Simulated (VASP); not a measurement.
# HfMg3 (R-3m) in VASP: single point with PBEsol

Aim: the single point of HfMg3 with PBEsol.

Program: VASP 6.6.1. These are calculated values, not measurements. Logs are shortened: lines on timing, memory, paths and dates and some standing lists are left out, and cuts for length are marked.

## 1. The cell of the first run

The structure is trigonal, space group R-3m (No. 166). Conventional cell: a = 5.090 Å, b = 5.090 Å, c = 13.199 Å, α = 90.00°, β = 90.00°, γ = 120.00°. Within 3.8 Å of Mg (site symmetry -3m) lie 8 Mg at 2.92 to 3.29 Å and 6 Hf at 3.67 Å. Mg (site symmetry 3m) has 7 Mg at 2.92 to 3.29 Å and 4 Hf at 3.02 to 3.68 Å within 3.8 Å. Within 4.0 Å of Hf (site symmetry -3m) lie 14 Mg at 3.02 to 3.68 Å.

## 2. Single point, PBEsol (strained and its atoms moved)

INCAR

```
SYSTEM = HfMg3
  PREC = Accurate
  ENCUT = 520
  EDIFF = 1E-7
  ISMEAR = 0
  SIGMA = 0.1
  LREAL = .FALSE.
  LASPH = .TRUE.
  NELM = 100
  ALGO = Normal
  ISIF = 2
  LWAVE = .FALSE.
  LCHARG = .FALSE.
  GGA = PS
  NBANDS = 16
  ISYM = 0
```

KPOINTS

```
regular mesh
0
G
  10 9 9
  0 0 0
```

POSCAR

```
HfMg3
1.0
   -0.1408416800      3.7397691290      3.7397691290
    3.5989274490      0.0000000000      3.5989274490
    3.5989274490      3.5989274490      0.0000000000
Mg Hf
3 1
Direct
    0.0000000000      0.0000000000      0.0000000000
    0.3369589791      0.2210136736      0.2210136736
    0.6630410209      0.7789863264      0.7789863264
    0.5000000000      0.5000000000      0.5000000000
```

Potentials or basis: VASP PAW PBE potentials, release 64 (Mg, Hf_pv).

On the command line:

```console
$ cat potpaw_PBE.64/Mg/POTCAR potpaw_PBE.64/Hf_pv/POTCAR > POTCAR
$ mpirun -np 1 vasp_std > vasp.out
```

OUTCAR:

```text
SYSTEM = HfMg3
   PREC = Accurate
   ENCUT = 520
   EDIFF = 1E-7
   ISMEAR = 0
   LREAL = .FALSE.
   LASPH = .TRUE.
   NELM = 100
   ISIF = 2
   GGA = PS
   ISYM = 0

 ion  position               nearest neighbor table
   1  0.000  0.000  0.000-   3 2.92   2 2.92   3 3.29   2 3.29   3 3.29   2 3.29   2 3.29   3 3.29
                             4 3.67   4 3.67   4 3.67   4 3.67   4 3.67   4 3.67
   2  0.337  0.221  0.221-   1 2.92   4 3.02   4 3.02   4 3.02   3 3.27   3 3.27   3 3.27   1 3.29
                             1 3.29   1 3.29   4 3.68
   3  0.663  0.779  0.779-   1 2.92   4 3.02   4 3.02   4 3.02   2 3.27   2 3.27   2 3.27   1 3.29
                             1 3.29   1 3.29   4 3.68
   4  0.500  0.500  0.500-   2 3.02   2 3.02   3 3.02   3 3.02   2 3.02   3 3.02   1 3.67   1 3.67
                             1 3.67   1 3.67   1 3.67   1 3.67   2 3.68   3 3.68

IMPORTANT INFORMATION: All symmetrisations will be switched off!
NOSYMM: (Re-)initialisation of all symmetry stuff for point group C_1.

----------------------------------------------------------------------------------------

                                     Primitive cell

  volume of cell :      98.7013

  direct lattice vectors                    reciprocal lattice vectors
    -0.140841680  3.739769129  3.739769129    -0.131227053  0.131227053  0.131227053
     3.598927449  0.000000000  3.598927449     0.136362538 -0.136362538  0.141498023
     3.598927449  3.598927449  0.000000000     0.136362538  0.141498023 -0.136362538

  length of vectors
     5.290707198  5.089652008  5.089652008     0.227291923  0.239188574  0.239188574

  position of ions in fractional coordinates (direct lattice)
     0.000000000  0.000000000  0.000000000
     0.336958979  0.221013674  0.221013674
     0.663041021  0.778986326  0.778986326
     0.500000000  0.500000000  0.500000000

  ion indices of the primitive-cell ions
   primitive index   ion index
                 1           1
                 2           2
                 3           3
                 4           4

----------------------------------------------------------------------------------------

 KPOINTS: regular mesh

Automatic generation of k-mesh.
 Grid dimensions read from file:
 generate k-points for:   10    9    9

 Generating k-lattice:

  Cartesian coordinates                     Fractional coordinates (reciprocal lattice)
    -0.013122705  0.013122705  0.013122705     0.100000000  0.000000000  0.000000000
     0.015151393 -0.015151393  0.015722003     0.000000000  0.111111111  0.000000000
     0.015151393  0.015722003 -0.015151393     0.000000000  0.000000000  0.111111111

  Length of vectors
     0.022729192  0.026576508  0.026576508

  Shift w.r.t. Gamma in fractional coordinates (k-lattice)
     0.000000000  0.000000000  0.000000000

 -----------------------------------------------------------------------------
|                                                                             |
|           W    W    AA    RRRRR   N    N  II  N    N   GGGG   !!!           |
|           W    W   A  A   R    R  NN   N  II  NN   N  G    G  !!!           |
|           W    W  A    A  R    R  N N  N  II  N N  N  G       !!!           |
|           W WW W  AAAAAA  RRRRR   N  N N  II  N  N N  G  GGG   !            |
|           WW  WW  A    A  R   R   N   NN  II  N   NN  G    G                |
|           W    W  A    A  R    R  N    N  II  N    N   GGGG   !!!           |
|                                                                             |
|     Your reciprocal lattice and k-lattice belong to different lattice       |
|     classes:                                                                |
|                                                                             |
|        The reciprocal lattice is rhombohedral (trigonal),                   |
|        whereas your k-lattice is base-centered monoclinic.                  |
|                                                                             |
|     Results are often still useful ...                                      |
|                                                                             |
 -----------------------------------------------------------------------------

 WARNING: IBZKPT: internal override: KBLOWUP is changed to .FALSE.
      ... skipping the blow-up phase ...

 Subroutine IBZKPT returns following result:
 ===========================================

 Found    406 irreducible k-points:

 Following reciprocal coordinates:
            Coordinates               Weight
  0.000000  0.000000  0.000000      1.000000
  0.100000  0.000000  0.000000      2.000000
  0.200000  0.000000  0.000000      2.000000
  0.300000  0.000000  0.000000      2.000000
  0.400000  0.000000  0.000000      2.000000
  0.500000  0.000000  0.000000      1.000000
[... 16 lines left out ...]
 -0.400000  0.222222  0.000000      2.000000
 -0.300000  0.222222  0.000000      2.000000
 [... further k-points ...]
   k-points           NKPTS =    406   k-points in BZ     NKDIM =    406   number of bands    NBANDS=     16
   number of dos      NEDOS =    301   number of ions     NIONS =      4
   total plane-waves  NPLWV =  64000
   dimension x,y,z NGX =    40 NGY =   40 NGZ =   40
   dimension x,y,z NGXF=    80 NGYF=   80 NGZF=   80
   ions per type =               3   1
   NGX,Y,Z   is equivalent  to a cutoff of  12.57, 13.07, 13.07 a.u.
   NGXF,Y,Z  is equivalent  to a cutoff of  25.14, 26.13, 26.13 a.u.
 SYSTEM =  HfMg3
   PREC   = accura    normal or accurate (medium, high low for compatibility)
   ISTART =      0    job   : 0-new  1-cont  2-samecut
   ICHARG =      2    charge: 1-file 2-atom 10-const
   ISPIN  =      1    spin polarized calculation?
   LNONCOLLINEAR =      F non collinear calculations
   LSORBIT =      F    spin-orbit coupling
   LASPH  =      T    aspherical Exc in radial PAW
   ENCUT  =  520.0 eV  38.22 Ry    6.18 a.u.   9.84  9.46  9.46*2*pi/ulx,y,z
   NELM   =    100;   NELMIN=  2; NELMDL= -5     # of ELM steps
   EDIFF  = 0.1E-06   stopping-criterion for ELM
   LREAL  =      F    real-space projection
   EDIFFG = 0.1E-05   stopping-criterion for IOM
   NSW    =      0    number of steps for IOM
   IBRION =     -1    ionic relax: 0-MD 1-quasi-New 2-CG
   NFREE  =      0    steps in history (QN), initial steepest desc. (CG)
   ISIF   =      2    stress and relaxation
   ISYM   =      0    0-nonsym 1-usesym 2-fastsym
   POTIM  = 0.5000    time-step for ionic-motion
   TEBEG  =    0.0;   TEEND  =   0.0 temperature during run
   PSTRESS=    0.0 pullay stress
   NELECT =      16.0000    total number of electrons
   NUPDOWN=      -1.0000    fix difference up-down
   EMIN   =  10.00;   EMAX   =-10.00  energy-range for DOS
   EFERMI =   0.00;   METHOD = LEGACY
   ISMEAR =     0;   SIGMA  =   0.10  broadening in eV -4-tet -1-fermi 0-gaus
   EFERMI_NEDOS =   21; number of points for ismear=-14 and -15
   IALGO  =     38    algorithm
   IMIX   =      4    mixing-type and parameters
     AMIX     =   0.40;   BMIX     =  1.00
     AMIX_MAG =   1.60;   BMIX_MAG =  1.00
  volume/ion in A,a.u.               =      24.68       166.52
  Fermi-wavevector in a.u.,A,eV,Ry     =   0.892635  1.686835 10.841084  0.796797
  Thomas-Fermi vector in A             =   2.014609
   LORBIT       =      0    0 simple, 1 ext, 2 COOP (PROOUT), +10 PAW based schemes
   GGA     = PS    functional components
   LHFCALC =     F    Hartree Fock is set to
   AEXX    =    0.0000 exact exchange contribution
   IVDW    =     0    specifies the selected vdW correction
   LEPSILON=     F    determine dielectric tensor
   LRPA    =     F    only Hartree local field effects (RPA)
 non-spin polarized calculation
 Gauss-broadening in eV      SIGMA  =   0.10
  energy-cutoff  :      520.00
  volume of cell :       98.70
 maximum number of plane-waves:      2687
   NGX = 19   NGY = 19   NGZ = 19

 number of electron      16.0000001 magnetization

 Free energy of the ion-electron system (eV)
  ---------------------------------------------------
  ext. energy  EPLUGINS =         0.00000000
  ---------------------------------------------------
  free energy    TOTEN  =       -14.09827076 eV

  energy without entropy =      -14.08432220  energy(sigma->0) =      -14.09129648

 E-fermi :   2.5118     XC(G=0):  -8.9865

 val. band max:        2.5088392144   @ k =  -0.1000   0.4444   0.3333
 cond. band min:       2.5142497890   @ k =   0.1000   0.1111   0.0000
 fundamental gap:      0.0054105746
 Fermi energy:         2.5117550485

 k-point     1 :       0.0000    0.0000    0.0000
  band No.  band energies     occupation
      1     -29.0615      2.00000
      2     -28.9550      2.00000
      3     -28.9548      2.00000
      4      -4.1034      2.00000
      5       1.5712      2.00000
      6       1.5718      2.00000
[... 8 lines left out ...]
     15       6.9031      0.00000
     16       6.9034      0.00000

 k-point     2 :       0.1000    0.0000    0.0000
  band No.  band energies     occupation
      1     -29.0617      2.00000
      2     -28.9551      2.00000
      3     -28.9548      2.00000
      4      -4.0242      2.00000
      5       1.4033      2.00000
      6       1.5625      2.00000
[... 8 lines left out ...]
     15       6.8203      0.00000
     16       6.8206      0.00000

 k-point     3 :       0.2000    0.0000    0.0000
  band No.  band energies     occupation
      1     -29.0621      2.00000
      2     -28.9551      2.00000
      3     -28.9548      2.00000
      4      -3.7906      2.00000
      5       0.6485      2.00000
      6       1.5254      2.00000
[... 8 lines left out ...]
     15       6.7322      0.00000
     16       6.7322      0.00000
[... 362 lines left out ...]
 k-point    23 :      -0.4000    0.2222    0.0000
  band No.  band energies     occupation
      1     -29.0628      2.00000
      2     -28.9562      2.00000
      3     -28.9553      2.00000
      4      -2.2541      2.00000
      5      -1.0761      2.00000
      6       0.3802      2.00000
[... 8 lines left out ...]
     15       7.5813      0.00000
     16       7.9842      0.00000

 k-point    24 :      -0.3000    0.2222    0.0000
  band No.  band energies     occupation
      1     -29.0626      2.00000
      2     -28.9563      2.00000
      3     -28.9552      2.00000
      4      -2.6525      2.00000
      5      -0.5236      2.00000
      6       0.3063      2.00000
[... 8 lines left out ...]
     15       7.6046      0.00000
     16       7.7417      0.00000

 [... further k-points ...]

------------------------ aborting loop because EDIFF is reached ----------------------------------------

  FORCE on cell =-STRESS in cart. coord.  units (eV):
  Direction    XX          YY          ZZ          XY          YZ          ZX
  --------------------------------------------------------------------------------------
  -------------------------------------------------------------------------------------
  Total       -2.6247134     -2.6378355     -2.6378356      0.6540320     -0.6635767      0.6540324
  in kB      -42.6058928    -42.8188972    -42.8188990     10.6166323    -10.7715674     10.6166393
  external PRESSURE =     -42.7478963 kB  Pullay stress =       0.0000000 kB

 VOLUME and BASIS-vectors are now :
 -----------------------------------------------------------------------------
  energy-cutoff  :      520.00
  volume of cell :       98.70
      direct lattice vectors                 reciprocal lattice vectors
    -0.140841680  3.739769129  3.739769129    -0.131227053  0.131227053  0.131227053
     3.598927449  0.000000000  3.598927449     0.136362538 -0.136362538  0.141498023
     3.598927449  3.598927449  0.000000000     0.136362538  0.141498023 -0.136362538

 POSITION                                       TOTAL-FORCE (eV/Angst)
 -----------------------------------------------------------------------------------
      0.00000      0.00000      0.00000         0.000000     -0.000000     -0.000000
      1.54337      2.05556      2.05556         0.549056     -0.549401     -0.549401
      5.51365      5.28314      5.28314        -0.549056      0.549401      0.549401
      3.52851      3.66935      3.66935        -0.000000      0.000000      0.000000
 -----------------------------------------------------------------------------------
    total drift:                               -0.000000      0.000000      0.000000

  FREE ENERGIE OF THE ION-ELECTRON SYSTEM (eV)
  ---------------------------------------------------
  free  energy   TOTEN  =       -14.0982707576 eV

  energy  without entropy=      -14.0843221975  energy(sigma->0) =      -14.09129648
```

It took 5.6 min on 1 thread of Intel Xeon 6975P-C (Granite Rapids), shared host; peak memory 0.77 GiB.

Results:

- Free energy: -14.0983 eV
- Pressure: -4.3 GPa
- Largest force: 0.951 eV/Å
- Band gap on the k mesh: zero (bands 8 and 9 overlap by 1.43 eV)

Forces in eV/Å, atoms in the order of the input:
```
Mg   0.000  0.000  0.000
Mg   0.549 -0.549 -0.549
Mg  -0.549  0.549  0.549
Hf   0.000  0.000  0.000
```

Caveat: the cell differs from its parent crystal (strained and its atoms moved); the cell stands under tension; the PAW data sets were made with another functional, which shifts forces and pressure a little; spin-orbit coupling is left out, which moves the levels of the heavy elements.
